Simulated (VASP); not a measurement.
# HfRu (Pm-3m) in VASP: notebook

HfRu is run at these levels: r2SCAN; tasks: single point, relaxation of volume and atoms at fixed shape.

Everything below comes from runs of VASP 6.6.1. Logs are shortened: lines on timing, memory, paths and dates and some standing lists are left out, and cuts for length are marked.

### Step 1. The cell of the first run

It takes space group Pm-3m (No. 221, cubic). The conventional cell has a = 3.232 Å, b = 3.232 Å, c = 3.232 Å, α = 90.00°, β = 90.00°, γ = 90.00°. Within 3.7 Å of Hf (site symmetry m-3m) lie 8 Ru at 2.80 Å and 6 Hf at 3.23 Å. Ru (site symmetry m-3m) has 8 Hf at 2.80 Å and 6 Ru at 3.23 Å within 3.7 Å.

### Step 2. Single point, r2SCAN

POSCAR

```
HfRu
1.0
    3.2317307620      0.0000000000      0.0000000000
    0.0000000000      3.2317307620      0.0000000000
    0.0000000000      0.0000000000      3.2317307620
Hf Ru
1 1
Direct
    0.0000000000      0.0000000000      0.0000000000
    0.5000000000      0.5000000000      0.5000000000
```

INCAR.step1

```
SYSTEM = HfRu
PREC = Accurate
ENCUT = 520
ISMEAR = -1
SIGMA = 0.1
LREAL = .FALSE.
LASPH = .TRUE.
NELM = 100
NBANDS = 19
GGA = PE
ALGO = Normal
EDIFF = 1E-4
LWAVE = .TRUE.
LCHARG = .FALSE.
```

INCAR.step2

```
SYSTEM = HfRu
PREC = Accurate
ENCUT = 520
EDIFF = 1E-6
ISMEAR = -1
SIGMA = 0.1
LREAL = .FALSE.
LASPH = .TRUE.
NELM = 100
ALGO = Normal
ISIF = 2
LWAVE = .FALSE.
LCHARG = .FALSE.
METAGGA = R2SCAN
LMIXTAU = .TRUE.
NBANDS = 19
ISTART = 1
```

KPOINTS

```
regular mesh
0
G
  7 7 7
  0 0 0
```

Potentials or basis: VASP PAW PBE potentials, release 64 (Hf_pv, Ru_pv).

Command:

```console
$ cat potpaw_PBE.64/Hf_pv/POTCAR potpaw_PBE.64/Ru_pv/POTCAR > POTCAR
$ cp INCAR.step1 INCAR
$ mpirun -np 1 vasp_std > vasp.out
$ cp INCAR.step2 INCAR
$ mpirun -np 1 vasp_std > vasp.out
```

OUTCAR:

```text
SYSTEM = HfRu
   PREC = Accurate
   ENCUT = 520
   EDIFF = 1E-6
   ISMEAR = -1
   LREAL = .FALSE.
   LASPH = .TRUE.
   NELM = 100
   ISIF = 2
   METAGGA = R2SCAN
   ISTART = 1

 ion  position               nearest neighbor table
   1  0.000  0.000  0.000-   2 2.80   2 2.80   2 2.80   2 2.80   2 2.80   2 2.80   2 2.80   2 2.80

   2  0.500  0.500  0.500-   1 2.80   1 2.80   1 2.80   1 2.80   1 2.80   1 2.80   1 2.80   1 2.80

  LATTYP: Found a simple cubic cell.
 ALAT       =     3.2317307620

  Lattice vectors:

 A1 = (   3.2317307620,   0.0000000000,   0.0000000000)
 A2 = (   0.0000000000,   3.2317307620,   0.0000000000)
 A3 = (   0.0000000000,   0.0000000000,   3.2317307620)

Analysis of symmetry for initial positions (statically):
=====================================================================
 Subroutine PRICEL returns:
 Original cell was already a primitive cell.

 Routine SETGRP: Setting up the symmetry group for a
 simple cubic supercell.

 Subroutine GETGRP returns: Found 48 space group operations
 (whereof 48 operations were pure point group operations)
 out of a pool of 48 trial point group operations.

The static configuration has the point symmetry O_h .

Analysis of symmetry for dynamics (positions and initial velocities):
=====================================================================
 Subroutine PRICEL returns:
 Original cell was already a primitive cell.

 Routine SETGRP: Setting up the symmetry group for a
 simple cubic supercell.

 Subroutine GETGRP returns: Found 48 space group operations
 (whereof 48 operations were pure point group operations)
 out of a pool of 48 trial point group operations.

The dynamic configuration has the point symmetry O_h .

 Subroutine INISYM returns: Found 48 space group operations
 (whereof 48 operations are pure point group operations),
 and found     1 'primitive' translations

----------------------------------------------------------------------------------------

                                     Primitive cell

  volume of cell :      33.7525

  direct lattice vectors                    reciprocal lattice vectors
     3.231730762  0.000000000  0.000000000     0.309431717  0.000000000  0.000000000
     0.000000000  3.231730762  0.000000000     0.000000000  0.309431717  0.000000000
[... 73 lines left out ...]
   ICHARG =      0    charge: 1-file 2-atom 10-const
   ISPIN  =      1    spin polarized calculation?
   LNONCOLLINEAR =      F non collinear calculations
   LSORBIT =      F    spin-orbit coupling
   LASPH  =      T    aspherical Exc in radial PAW
   ENCUT  =  520.0 eV  38.22 Ry    6.18 a.u.   6.01  6.01  6.01*2*pi/ulx,y,z
   NELM   =    100;   NELMIN=  2; NELMDL=  0     # of ELM steps
   EDIFF  = 0.1E-05   stopping-criterion for ELM
   LREAL  =      F    real-space projection
   EDIFFG = 0.1E-04   stopping-criterion for IOM
   NSW    =      0    number of steps for IOM
   IBRION =     -1    ionic relax: 0-MD 1-quasi-New 2-CG
   NFREE  =      0    steps in history (QN), initial steepest desc. (CG)
   ISIF   =      2    stress and relaxation
   ISYM   =      2    0-nonsym 1-usesym 2-fastsym
   POTIM  = 0.5000    time-step for ionic-motion
   TEBEG  =    0.0;   TEEND  =   0.0 temperature during run
   PSTRESS=    0.0 pullay stress
   NELECT =      24.0000    total number of electrons
   NUPDOWN=      -1.0000    fix difference up-down
   EMIN   =  10.00;   EMAX   =-10.00  energy-range for DOS
   EFERMI =   0.00;   METHOD = LEGACY
   ISMEAR =    -1;   SIGMA  =   0.10  broadening in eV -4-tet -1-fermi 0-gaus
   EFERMI_NEDOS =   21; number of points for ismear=-14 and -15
   IALGO  =     38    algorithm
   IMIX   =      4    mixing-type and parameters
     AMIX     =   0.40;   BMIX     =  1.00
     AMIX_MAG =   1.60;   BMIX_MAG =  1.00
  volume/ion in A,a.u.               =      16.88       113.89
  Fermi-wavevector in a.u.,A,eV,Ry     =   1.461201  2.761270 29.049928  2.135109
  Thomas-Fermi vector in A             =   2.577561
   LORBIT       =      0    0 simple, 1 ext, 2 COOP (PROOUT), +10 PAW based schemes
   METAGGA = R2SCAN    functional components
   LHFCALC =     F    Hartree Fock is set to
   AEXX    =    0.0000 exact exchange contribution
   IVDW    =     0    specifies the selected vdW correction
   LEPSILON=     F    determine dielectric tensor
   LRPA    =     F    only Hartree local field effects (RPA)
 non-spin polarized calculation
  energy-cutoff  :      520.00
  volume of cell :       33.75
 maximum number of plane-waves:       928
   NGX = 13   NGY = 13   NGZ = 13

 number of electron      24.0000012 magnetization

 Free energy of the ion-electron system (eV)
  ---------------------------------------------------
  ext. energy  EPLUGINS =         0.00000000
  ---------------------------------------------------
  free energy    TOTEN  =       -72.40045808 eV

  energy without entropy =      -72.39027064  energy(sigma->0) =      -72.39536436

 E-fermi :   8.4711     XC(G=0): -13.7984

 val. band max:        8.0664828901   @ k =   0.4286   0.4286   0.1429
 cond. band min:       8.5147757312   @ k =   0.4286   0.4286   0.0000
 fundamental gap:      0.4482928411
 Fermi energy:         8.4710600708

 k-point     1 :       0.0000    0.0000    0.0000
  band No.  band energies     occupation
      1     -35.4979      2.00000
      2     -35.4979      2.00000
      3     -35.4979      2.00000
      4     -23.2137      2.00000
      5     -23.2137      2.00000
      6     -23.2137      2.00000
[... 417 lines left out ...]
      6     -23.5146      2.00000
[... 11 lines left out ...]
     18      17.0667      0.00000
     19      17.7430      0.00000

------------------------ aborting loop because EDIFF is reached ----------------------------------------

  FORCE on cell =-STRESS in cart. coord.  units (eV):
  Direction    XX          YY          ZZ          XY          YZ          ZX
  --------------------------------------------------------------------------------------
  -------------------------------------------------------------------------------------
  Total       -0.2126699     -0.2126699     -0.2126699     -0.0000000     -0.0000000     -0.0000000
  in kB      -10.0951095    -10.0951095    -10.0951095     -0.0000000     -0.0000000     -0.0000000
  external PRESSURE =     -10.0951095 kB  Pullay stress =       0.0000000 kB

 VOLUME and BASIS-vectors are now :
 -----------------------------------------------------------------------------
  energy-cutoff  :      520.00
  volume of cell :       33.75
      direct lattice vectors                 reciprocal lattice vectors
     3.231730762  0.000000000  0.000000000     0.309431717  0.000000000  0.000000000
     0.000000000  3.231730762  0.000000000     0.000000000  0.309431717  0.000000000
     0.000000000  0.000000000  3.231730762     0.000000000  0.000000000  0.309431717

 POSITION                                       TOTAL-FORCE (eV/Angst)
 -----------------------------------------------------------------------------------
      0.00000      0.00000      0.00000         0.000000      0.000000      0.000000
      1.61587      1.61587      1.61587         0.000000      0.000000      0.000000
 -----------------------------------------------------------------------------------
    total drift:                                0.000000      0.000000     -0.000000

  FREE ENERGIE OF THE ION-ELECTRON SYSTEM (eV)
  ---------------------------------------------------
  free  energy   TOTEN  =       -72.4004580769 eV

  energy  without entropy=      -72.3902706404  energy(sigma->0) =      -72.39536436
```

Run time: 38 s. Hardware: 1 thread of Intel Xeon Platinum 8488C (Sapphire Rapids), shared host; peak memory 0.15 GiB.

Results:

| Item | Value |
| --- | --- |
| Free energy | -72.4005 eV |
| Pressure | -1.0 GPa |
| Band gap on the k mesh | zero (bands 12 and 13 overlap by 0.63 eV) |

Caveat: the PAW data sets were made with another functional, which shifts forces and pressure a little; spin-orbit coupling is left out, which moves the levels of the heavy elements.

### Step 3. Relaxation of volume and atoms at fixed shape, r2SCAN

POSCAR

```
HfRu
1.0
    3.2330000000      0.0000000000      0.0000000000
    0.0000000000      3.2330000000      0.0000000000
    0.0000000000      0.0000000000      3.2330000000
Hf Ru
1 1
Direct
    0.0000000000      0.0000000000      0.0000000000
    0.5000000000      0.5000000000      0.5000000000
```

INCAR.step1

```
ALGO = Normal
EDIFF = 1E-4
ENCUT = 600
GGA = PE
ISMEAR = -1
LASPH = T
LCHARG = F
LREAL = F
LWAVE = T
NELM = 100
PREC = Accurate
SIGMA = 0.1
```

INCAR.step2

```
ALGO = Normal
EDIFF = 1E-6
EDIFFG = -0.02
ENCUT = 600
IBRION = 2
ISIF = 8
ISMEAR = -1
ISTART = 1
LASPH = T
LCHARG = F
LMIXTAU = T
LREAL = F
LWAVE = F
METAGGA = R2SCAN
NELM = 100
NSW = 50
PREC = Accurate
SIGMA = 0.1
```

KPOINTS

```
k-points
0
Gamma
  7 7 7
```

Potentials or basis: VASP PAW PBE potentials, release 64 (Hf_pv, Ru_pv).

Command:

```console
$ cat potpaw_PBE.64/Hf_pv/POTCAR potpaw_PBE.64/Ru_pv/POTCAR > POTCAR
$ cp INCAR.step1 INCAR
$ mpirun -np 1 vasp_std > vasp.out
$ cp INCAR.step2 INCAR
$ mpirun -np 1 vasp_std > vasp.out
```

Wall time 2.5 min (1 thread of Intel Xeon Platinum 8488C (Sapphire Rapids), shared host); peak memory 0.17 GiB.

Results (log left out):

```yaml
Free_energy: -72.3997 eV
Relaxed_volume: 16.80 Å³/atom
Relaxed_cell: a = 3.227 Å, b = 3.227 Å, c = 3.227 Å, α = 90.00°, β = 90.00°, γ = 90.00°
Space_group_after_relaxing_to_0.1_Å: Pm-3m (No. 221)
Energy_gained_by_relaxing: 0.4 meV/atom
Ionic_steps: 3
Pressure_after_relaxing: -0.1 GPa
Band_gap_on_the_k_mesh: zero (bands 12 and 13 overlap by 0.65 eV)
```

Step by step:
```
step  energy change (eV)  largest force (eV/Å)  pressure (GPa)  volume (Å³)
   1              0.0000                0.0000           -1.26        33.79
   2              0.0033                0.0000            2.91        33.15
   3             -0.0008                0.0000           -0.07        33.60
```

Final structure:
```cif
data_structure
_symmetry_space_group_name_H-M 'P 1'
_symmetry_Int_Tables_number 1
_cell_length_a 3.2268
_cell_length_b 3.2268
_cell_length_c 3.2268
_cell_angle_alpha 90.000
_cell_angle_beta 90.000
_cell_angle_gamma 90.000
_cell_volume 33.60
loop_
_atom_site_label
_atom_site_type_symbol
_atom_site_fract_x
_atom_site_fract_y
_atom_site_fract_z
_atom_site_occupancy
Hf1 Hf 0.00000 0.00000 0.00000 1
Ru1 Ru 0.50000 0.50000 0.50000 1
```

Levels at points of the mesh, in eV from the Fermi level:
| k point | band 9 | band 10 | band 11 | band 12 | band 13 | band 14 | band 15 | band 16 |
| --- | --- | --- | --- | --- | --- | --- | --- | --- |
| (0.00, 0.00, 0.00) | -5.12 | -1.75 | -1.75 | -1.75 | 2.37 | 2.37 | 5.96 | 5.96 |

Caveat: the PAW data sets were made with another functional, which shifts forces and pressure a little; spin-orbit coupling is left out, which moves the levels of the heavy elements.

The gap in the log of VASP goes by the Fermi energy; the results here count the filled bands.